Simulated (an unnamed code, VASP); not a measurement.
# HgF2 in two plane-wave programs

Wanted: the spread between two codes on one cell, functional and k mesh. The cell is taken from a series of VASP runs on this material, whose earlier steps may have relaxed, scaled or displaced it; both programs get it as it stands.

Calculated with the unnamed code; plane waves, with VASP 6.6.1 beside it; relaxation of cell and atoms at PBEsol and relaxation of cell and atoms at PBE.

### 1. Set-up

It takes space group Fm-3m (No. 225, cubic). Conventional cell: a = 5.549 Å, b = 5.549 Å, c = 5.549 Å, α = 90.00°, β = 90.00°, γ = 90.00°. Hg has 8 F at 2.40 Å nearest. Nearest to F lie 4 Hg at 2.40 Å. Farther neighbours and most contacts between anions are not listed.

### 2. The unnamed code: relaxation of cell and atoms, PBEsol

The unnamed code runs on its default PAW (the set named soft_2) files.

The relaxed volume is the usual yardstick between codes: its relative difference is about their pressure difference at one cell divided by the bulk modulus.

input.yaml reads:

```yaml
crystal:
  lattice:
    - [0.0, 2.7745297689, 2.7745297689]
    - [2.7745297689, 0.0, 2.7745297689]
    - [2.7745297689, 2.7745297689, 0.0]
  atoms:
    - { symbol: Hg, position: [0.0, 0.0, 0.0] }
    - { symbol: F, position: [0.75, 0.75, 0.75] }
    - { symbol: F, position: [0.25, 0.25, 0.25] }
hamiltonian:
  xc: pbesol
  pseudopotentials: { kind: paw }
kpoints:
  mp_grid: { grid: [6, 6, 6] }
scf:
  occupations: { method: gaussian, width: 0.03 }
relax:
  f_tol: 0.01
  max_steps: 60
  cell: { stress_tol: 0.05 }
output:
  forces: true
  stress: true
```

Command:

```sh
$ dft run input.yaml --threads 4 --pin off --max-ram 9216MiB --backend cpu --events-out ev --progress --plain --runs-dir out
```

Numbers of over 12 decimals in the logs are rounded to 6 here.

What it wrote:

```text
Engine: dft, aarch64-unknown-linux-gnu
Pseudopotentials: kind: paw
Pseudopotential: Hg, paw, valence charge 20, recommended cutoff 420 eV (normal), Hg.paw
Pseudopotential: F, paw, valence charge 7, recommended cutoff 420 eV (normal), F.paw
Functional definition: PBEsol
  exchange = pbesol_x
  correlation = pbesol_c
Crystal: 3 atoms, lattice volume = 42.717 Å³
Basis set: ecut = 420 eV, 869 PW (Γ), exchange–correlation on 54×54×54 points (8 copies of the dense FFT grid, shifted against one another)
Bands: 21, of which v1, the nominal top of the filled ones, is band 17 counted from 1 (16 counted from 0)
Symmetry: 48 space group operations
Space group: Fm-3m (ITA 225), of the structure as read, at distance tolerance 3.5e-5 Å
k-points: 16 of 216
Non-local potential: Hg, projectors of the file, l = 0: 3, l = 1: 2, l = 2: 2, l = 3: 1
Non-local potential: F, projectors of the file, l = 0: 2, l = 1: 2, l = 2: 1
PAW form: soft (Blöchl's): semilocal exchange-correlation on the pseudo side does not see the compensation charge
PAW frozen core: Hg, regenerated for the run's functional, and the local potential with it (the file was generated under x = pbe(κ = 0.804, μ = 0.219515), c = pbe(β = 0.066725))
PAW frozen core: F, regenerated for the run's functional, and the local potential with it (the file was generated under x = pbe(κ = 0.804, μ = 0.219515), c = pbe(β = 0.066725))
PAW one-centre angular grid: Hg, 590 points (default); XC on 64 Gauss nodes
PAW one-centre angular grid: F, 110 points (default); XC on 64 Gauss nodes
Initial density: superposition of atomic densities (neutral atoms: chi_scale 0, normalization atom), corrected by the library's trained network
Initial wavefunctions: pseudopotential atomic-orbital guess
Functional: x = pbesol(κ = 0.804, μ = 0.123457), c = pbesol(β = 0.046)
SCF iter   1: F=—  HF=-15267.542753 eV  |F-HF|=—  |Δ(HF+E_count)|=         —  Δρ=1.65e-2  dr2=7.62e-2  ethr=1.77e-3  ⟨swp⟩=5.4  Hψ=1414  notcnv=0
preconditioner: auto → none  [insulator: Δε(μ)=0.671 eV  Ē_g=14.749 eV  σ=0.030 eV  W_gap=1.00  n_scr=14 (ndim 8)  ℏωp=29.0 eV  f_vac=0.144  D(μ)=0.00/eV (n_scr^D=0)  ε∞_Penn≈4.9]
SCF iter   2: F=—  HF=-15267.530668 eV  |F-HF|=—  |Δ(HF+E_count)|=   1.21e-2  Δρ=9.87e-3  dr2=2.74e-2  ethr=2.24e-4  ⟨swp⟩=2.0  Hψ=736  notcnv=0
SCF iter   3: F=—  HF=-15267.523009 eV  |F-HF|=—  |Δ(HF+E_count)|=   7.66e-3  Δρ=8.93e-4  dr2=1.91e-4  ethr=8.06e-5  ⟨swp⟩=2.1  Hψ=593  notcnv=0
SCF iter   4: F=—  HF=-15267.523015 eV  |F-HF|=—  |Δ(HF+E_count)|=   5.82e-6  Δρ=3.48e-4  dr2=1.70e-5  ethr=5.62e-7  ⟨swp⟩=2.6  Hψ=550  notcnv=0
SCF iter   5: F=—  HF=-15267.522967 eV  |F-HF|=—  |Δ(HF+E_count)|=   4.85e-5  Δρ=2.11e-5  dr2=1.01e-7  ethr=5.01e-8  ⟨swp⟩=2.5  Hψ=617  notcnv=0
SCF iter   6: F=-15267.522967 eV  HF=-15267.522967 eV  |F-HF|=3.27e-9  |Δ(HF+E_count)|=   6.93e-8  Δρ=4.23e-6  dr2=3.03e-9  ethr=2.94e-10  ⟨swp⟩=4.0  Hψ=1102  notcnv=0
SCF 1 converged in 6 iterations: F = -15267.522967 eV  dr2 = 3.03e-9
  greatest PAW one-centre occupation: 1.000 electrons in one spin orbital (limit 2), on the Hg atom at site 0 (counted from 0), in its partial waves of l = 0
relax step   1: F+E_penalty+E_count = -15267.52296679 eV  Δ(F+E_penalty+E_count) = +0.000e0 eV  max|allowed force component| = 4.626e-18 eV/Å  Δτ_max = 0.0000 Å  P = -0.551 GPa  Ω = 42.717 Å³  (6 SCF iters, dr2 threshold 1.00e-7 eV, accepted)
[...]
relax step   2: F+E_penalty+E_count = -15267.52441848 eV  Δ(F+E_penalty+E_count) = -1.452e-3 eV  max|allowed force component| = 5.243e-17 eV/Å  Δτ_max = 0.0000 Å  P = +0.145 GPa  Ω = 42.442 Å³  energy of the carried Pulay correction = +1.101e-3 eV  (5 SCF iters, dr2 threshold 3.00e-7 eV, accepted)
[...]
relax step   3: F+E_penalty+E_count = -15267.52421543 eV  Δ(F+E_penalty+E_count) = +2.030e-4 eV  max|allowed force component| = 3.971e-17 eV/Å  Δτ_max = 0.0000 Å  P = -0.001 GPa  Ω = 42.499 Å³  energy of the carried Pulay correction = +8.720e-4 eV  (4 SCF iters, dr2 threshold 5.24e-8 eV, accepted)
[...]
relax step   4: F+E_penalty+E_count = -15267.52367909 eV  Δ(F+E_penalty+E_count) = +5.363e-4 eV  max|allowed force component| = 2.814e-17 eV/Å  Δτ_max = 0.0000 Å  P = -0.039 GPa  Ω = 42.499 Å³  stress off target by 3.87e-2 GPa  SCF on the basis re-selected at this cell (its energy is not comparable with the rows above)  (5 SCF iters)
basis re-selected at this cell: Δ(F+E_penalty+E_count) = +5.363e-4 eV, ΔP = -0.038 GPa vs the last step (what re-selecting the basis moved, of the pressure what is left beyond the Pulay correction that the steps carried, after the strain that the cell walked since its last selection, with what the two solves' SCF thresholds leave and, on support functions, any second-order correction that the steps lacked; it is no m [...]
SCF converged after 5 iterations
Free energy (F): -15267.523679 eV
Harris-Foulkes:  -15267.523679 eV  (|F-HF|=9.09e-12)
Internal energy: -15267.523679 eV  (E = F + TS)
E sigma→0 (E₀):  -15267.523679 eV
Fermi energy:    7.247579 eV
--- Per-component energies (eV) ---
  E_band       = -489.374617
  E_kinetic    = 1011.164349
  E_local      = -3818.805989  (includes V_loc(G=0)·N_el)
  E_nonlocal   = 229.014268
  E_hartree    = 1561.170167
  E_xc         = -372.556470
  E_vxc        = -459.756218  (∫ρ·V_xc dr)
  E_paw        = -10187.903667  (= ΣΔE_a)
  E_vpaw       = -573.336262  (= ΣTr[D̂ρ^β])
  E_aug_tail   = 0.004989  (compensation charges beyond the density's cutoff)
  E_ewald      = -3690.024863
  E_core_change = 0.413537  (= ΣΔE_core)
  E_smearing   = -0.000000  (= −TS)
  E_closure    = -0.000000  (closes the sum)
  Σ components = -15267.523679   (vs F -15267.523679, Δ=0.00e0)
--- Forces (eV/Å), atoms counted from 1 ---
  atom   1  Hg    -0.00000000     0.00000000     0.00000000
  atom   2  F      0.00000000    -0.00000000     0.00000000
  atom   3  F      0.00000000     0.00000000    -0.00000000
  max |Σ_I F_I| component: 1.62e-17 eV/Å
--- Stress (GPa, compression-positive) ---
       -0.038711      -0.000000      -0.000000
       -0.000000      -0.038711      -0.000000
       -0.000000      -0.000000      -0.038711
  P = ⅓ Tr σ = -0.0387 GPa (-0.387 kbar)
--- Relaxed structure (3 steps of the walk, 3 accepted, 1 SCFs on fresh bases) ---
  F+E_penalty+E_count = -15267.52367909 eV   max|allowed force component| = 2.814e-17 eV/Å   (the final SCF, on the basis selected at the relaxed cell)
  cell:  # Å, volume = 42.4989 Å³
    - [0, 2.769805, 2.769805]
    - [2.769805, 0, 2.769805]
    - [2.769805, 2.769805, 0]
  atoms:
    - { symbol: Hg, position: [0, 0, 0] }
    - { symbol: F, position: [0.75, 0.75, 0.75] }
    - { symbol: F, position: [0.250000, 0.250000, 0.250000] }
```

Elapsed: 1.3 s, on 4 threads of Arm Neoverse V2, shared host; peak memory 0.29 GiB.

### 3. VASP: relaxation of cell and atoms, PBEsol

The same cell, functional, mesh and smearing now go to VASP, with its own data sets and cutoff.

Lines of VASP's logs that name or quote its potential files are left out.

INCAR reads:

```
SYSTEM = HgF2
PREC = Accurate
ENCUT = 520
EDIFF = 1E-06
NELM = 100
ISMEAR = 0
SIGMA = 0.03
LREAL = .FALSE.
ALGO = Normal
GGA = PS
NBANDS = 19
LORBIT = 11
LWAVE = .FALSE.
LCHARG = .FALSE.
KPAR = 4
IBRION = 2
NSW = 50
ISIF = 3
EDIFFG = -0.006
```

POSCAR reads:

```
HgF2
1.0
    0.0000000000      2.7745297689      2.7745297689
    2.7745297689      0.0000000000      2.7745297689
    2.7745297689      2.7745297689      0.0000000000
Hg F
1 2
Direct
    0.0000000000      0.0000000000      0.0000000000
    0.7500000000      0.7500000000      0.7500000000
    0.2500000000      0.2500000000      0.2500000000
```

KPOINTS reads:

```
Automatic mesh
0
Gamma
6 6 6
0 0 0
```

Potentials, in the order of the species: Hg and F (PBE family, release 64).

Command:

```sh
$ mpirun -np 4 vasp_std
```

What it wrote:

```text
[banner, memory and clock lines left out]
running    4 mpi-ranks, on    1 nodes
 distrk:  each k-point on    1 cores,    4 groups
 distr:  one band on    1 cores,    1 groups

 POSCAR found type information on POSCAR HgF
 POSCAR found :  2 types and       3 ions
|                                                                             |
|               ----> ADVICE to this user running VASP <----                  |
|                                                                             |
|     You enforced a specific xc type in the INCAR file but a different       |
|     [... a line on the potential file left out ...]
|     I HOPE YOU KNOW WHAT YOU ARE DOING!                                     |
|                                                                             |

 LDA part: xc-table for (Slater+PW92), standard interpolation
 POSCAR, INCAR and KPOINTS ok, starting setup
 FFT: planning ... GRIDC
 FFT: planning ... GRID_SOFT
 FFT: planning ... GRID
 WAVECAR not read
 entering main loop
       N       E                     dE             d eps       ncg     rms          rms(c)
DAV:   1     0.203439876330E+03    0.20344E+03   -0.15101E+04   624   0.135E+03
DAV:   2    -0.113039610070E+01   -0.20457E+03   -0.19669E+03   671   0.349E+02
DAV:   3    -0.100991267706E+02   -0.89687E+01   -0.89364E+01   671   0.782E+01
DAV:   4    -0.101442615123E+02   -0.45135E-01   -0.45132E-01   677   0.571E+00
DAV:   5    -0.101444345827E+02   -0.17307E-03   -0.17307E-03   662   0.325E-01    0.104E+01
DAV:   6    -0.870924051635E+01    0.14352E+01   -0.38586E+00   761   0.297E+01    0.849E+00
DAV:   7    -0.869364543513E+01    0.15595E-01   -0.48781E-01   620   0.709E+00    0.504E+00
DAV:   8    -0.867137789574E+01    0.22268E-01   -0.11757E-01   626   0.336E+00    0.586E-01
DAV:   9    -0.866623775856E+01    0.51401E-02   -0.16531E-02   672   0.154E+00    0.128E-01
DAV:  10    -0.866645277724E+01   -0.21502E-03   -0.30624E-03   647   0.668E-01    0.914E-02
DAV:  11    -0.866650096022E+01   -0.48183E-04   -0.11003E-04   650   0.174E-01    0.486E-02
DAV:  12    -0.866652975582E+01   -0.28796E-04   -0.46250E-05   620   0.829E-02    0.727E-03
DAV:  13    -0.866653111711E+01   -0.13613E-05   -0.68274E-06   665   0.324E-02    0.119E-02
DAV:  14    -0.866653135488E+01   -0.23778E-06   -0.27532E-06   574   0.244E-02
   1 F= -.86665314E+01 E0= -.86665314E+01  d E =-.866653E+01
 curvature:   0.00 expect dE= 0.000E+00 dE for cont linesearch  0.000E+00
 trial: gam= 0.00000 g(F)=  0.645E-47 g(S)=  0.650E-05 ort = 0.000E+00 (trialstep = 0.100E+01)
 search vector abs. value=  0.650E-05
 reached required accuracy - stopping structural energy minimisation
```

From OUTCAR (step 3):

```text
ion  position               nearest neighbor table
   1  0.000  0.000  0.000-   2 2.40   3 2.40   2 2.40   2 2.40   2 2.40   3 2.40   3 2.40   3 2.40

  LATTYP: Found a face centered cubic cell.
 ALAT       =     5.5490595378

 Subroutine GETGRP returns: Found 48 space group operations
 (whereof 48 operations were pure point group operations)

The static configuration has the point symmetry O_h .

 Found     16 irreducible k-points:

   k-points           NKPTS =     16   k-points in BZ     NKDIM =     16   number of bands    NBANDS=     19

   dimension x,y,z NGX =    30 NGY =   30 NGZ =   30
   dimension x,y,z NGXF=    60 NGYF=   60 NGZF=   60

   ENCUT  =  520.0 eV  38.22 Ry    6.18 a.u.   7.30  7.30  7.30*2*pi/ulx,y,z

   NELECT =      26.0000    total number of electrons

 k-points in reciprocal lattice and weights: Automatic mesh
   0.00000000  0.00000000  0.00000000       0.005
   0.16666667  0.00000000  0.00000000       0.037
   0.33333333  0.00000000  0.00000000       0.037
   0.50000000  0.00000000  0.00000000       0.019
   0.16666667  0.16666667  0.00000000       0.028
   0.33333333  0.16666667  0.00000000       0.111
   0.50000000  0.16666667  0.00000000       0.111
  -0.33333333  0.16666667  0.00000000       0.111
  -0.16666667  0.16666667  0.00000000       0.056
[...]
-0.33333333  0.33333333  0.16666667       0.111
  -0.33333333  0.50000000  0.16666667       0.056

 average (electrostatic) potential at core
       1 -40.7667       2 -78.0732       3 -78.0732

 E-fermi :  -0.9015

 k-point     1 :       0.0000    0.0000    0.0000
  band No.  band energies     occupation
    ...
      9      -2.6026      2.00000
     10      -2.6026      2.00000
     11      -1.1251      2.00000
     12      -1.1251      2.00000
     13      -1.1251      2.00000
     14      -0.3604      0.00000
     15      10.5283      0.00000
     16      10.5283      0.00000
     17      10.5283      0.00000
     18      14.1990      0.00000
    ...

 k-point     2 :       0.1667    0.0000    0.0000
  band No.  band energies     occupation
    ...
      9      -2.6661      2.00000
     10      -2.6661      2.00000
     11      -1.5266      2.00000
     12      -1.1922      2.00000
     13      -1.1922      2.00000
     14       0.7643      0.00000
     15       9.1490      0.00000
     16      10.8823      0.00000
     17      10.8823      0.00000
     18      16.0710      0.00000
    ...

 k-point     3 :       0.3333    0.0000    0.0000
  band No.  band energies     occupation
    ...
      9      -3.0171      2.00000
     10      -3.0171      2.00000
     11      -2.5933      2.00000
     12      -1.2370      2.00000
     13      -1.2370      2.00000
     14       2.4914      0.00000
     15       7.6430      0.00000
     16      11.6466      0.00000
     17      11.6466      0.00000
     18      16.7319      0.00000
    ...

  Total       -0.0116075     -0.0116075     -0.0116075     -0.0000000      0.0000000      0.0000000
  in kB       -0.4353631     -0.4353631     -0.4353631     -0.0000000      0.0000000      0.0000000
  external PRESSURE =      -0.4353631 kB  Pullay stress =       0.0000000 kB

  energy-cutoff  :      520.00
  volume of cell :       42.72
      direct lattice vectors                 reciprocal lattice vectors
     0.000000000  2.774529769  2.774529769    -0.180210717  0.180210717  0.180210717
     2.774529769  0.000000000  2.774529769     0.180210717 -0.180210717  0.180210717
     2.774529769  2.774529769  0.000000000     0.180210717  0.180210717 -0.180210717

 POSITION                                       TOTAL-FORCE (eV/Angst)
 -----------------------------------------------------------------------------------
      0.00000      0.00000      0.00000        -0.000000      0.000000     -0.000000
      4.16179      4.16179      4.16179        -0.000000     -0.000000     -0.000000
      1.38726      1.38726      1.38726         0.000000      0.000000      0.000000
 -----------------------------------------------------------------------------------
    total drift:                                0.000000     -0.000000      0.000000

  FREE ENERGIE OF THE ION-ELECTRON SYSTEM (eV)
  ---------------------------------------------------
  free  energy   TOTEN  =        -8.6665313549 eV

  energy  without entropy=       -8.6665313549  energy(sigma->0) =       -8.66653135

 reached required accuracy - stopping structural energy minimisation

 total charge
# of ion       s       p       d       tot
------------------------------------------
    1        0.379   0.226   9.577  10.181
    2        1.742   4.275   0.000   6.017
    3        1.742   4.275   0.000   6.017
--------------------------------------------------
tot          3.864   8.775   9.577  22.216

[... 3 further parts left out ...]
```

CONTCAR:

```
HgF2
   1.00000000000000
     0.0000000000000000    2.7745297688999999    2.7745297688999999
     2.7745297688999999    0.0000000000000000    2.7745297688999999
     2.7745297688999999    2.7745297688999999    0.0000000000000000
  Hg              F
     1     2
Direct
     0.0000000000000000    0.0000000000000000    0.0000000000000000
     0.7500000000000000    0.7500000000000000    0.7500000000000000
     0.2500000000000000    0.2500000000000000    0.2500000000000000
```

The run keeps the 48 symmetry operations of its start, so it cannot find a distortion of lower symmetry.

### 4. Side by side

Known differences besides the potentials themselves: both relaxations stop at a tolerance, which leaves soft axes loose, and VASP keeps its plane-wave basis; the data sets hold 34 valence electrons in the unnamed code (default PAW (the set named soft_2) files) and 26 in VASP; the cutoff is 420 eV in the unnamed code and 520 eV in VASP; the unnamed code makes its cores anew for this functional, VASP keeps those of its PBE data sets; VASP leaves aspherical gradient terms in its spheres out (LASPH is not set), the unnamed code keeps them; the unnamed code adds a Pulay correction to the stress that steers its cell, VASP none. Total energies have different zeros and are not compared.

Both answers:

```tsv
quantity	unnamed code	VASP	difference
volume (Å³)	42.50	42.72	-0.51 %
edge a after relaxation, in the typed setting (Å)	3.917	3.924	-0.17 %
```

The walks stopped with -0.04 GPa left in the unnamed code and -0.04 GPa in VASP; each walk ends within a tolerance, so the volume difference is uncertain by about these residues over the bulk modulus, most in soft cells.

(Continued in part 2 of 2.)

[Lines on the potential files, build, host, timing and source positions are cut from VASP's logs without a mark.]

[Logs are printed without paths, hosts, clocks, repeated set-up lines and the standing remarks that a program may print on its own settings, such as how far it seeks lower states.]

[Hosts, paths, dates, database ids (printed as entryN), source tags and the programs' standing remarks are cut or masked in the printed files.]
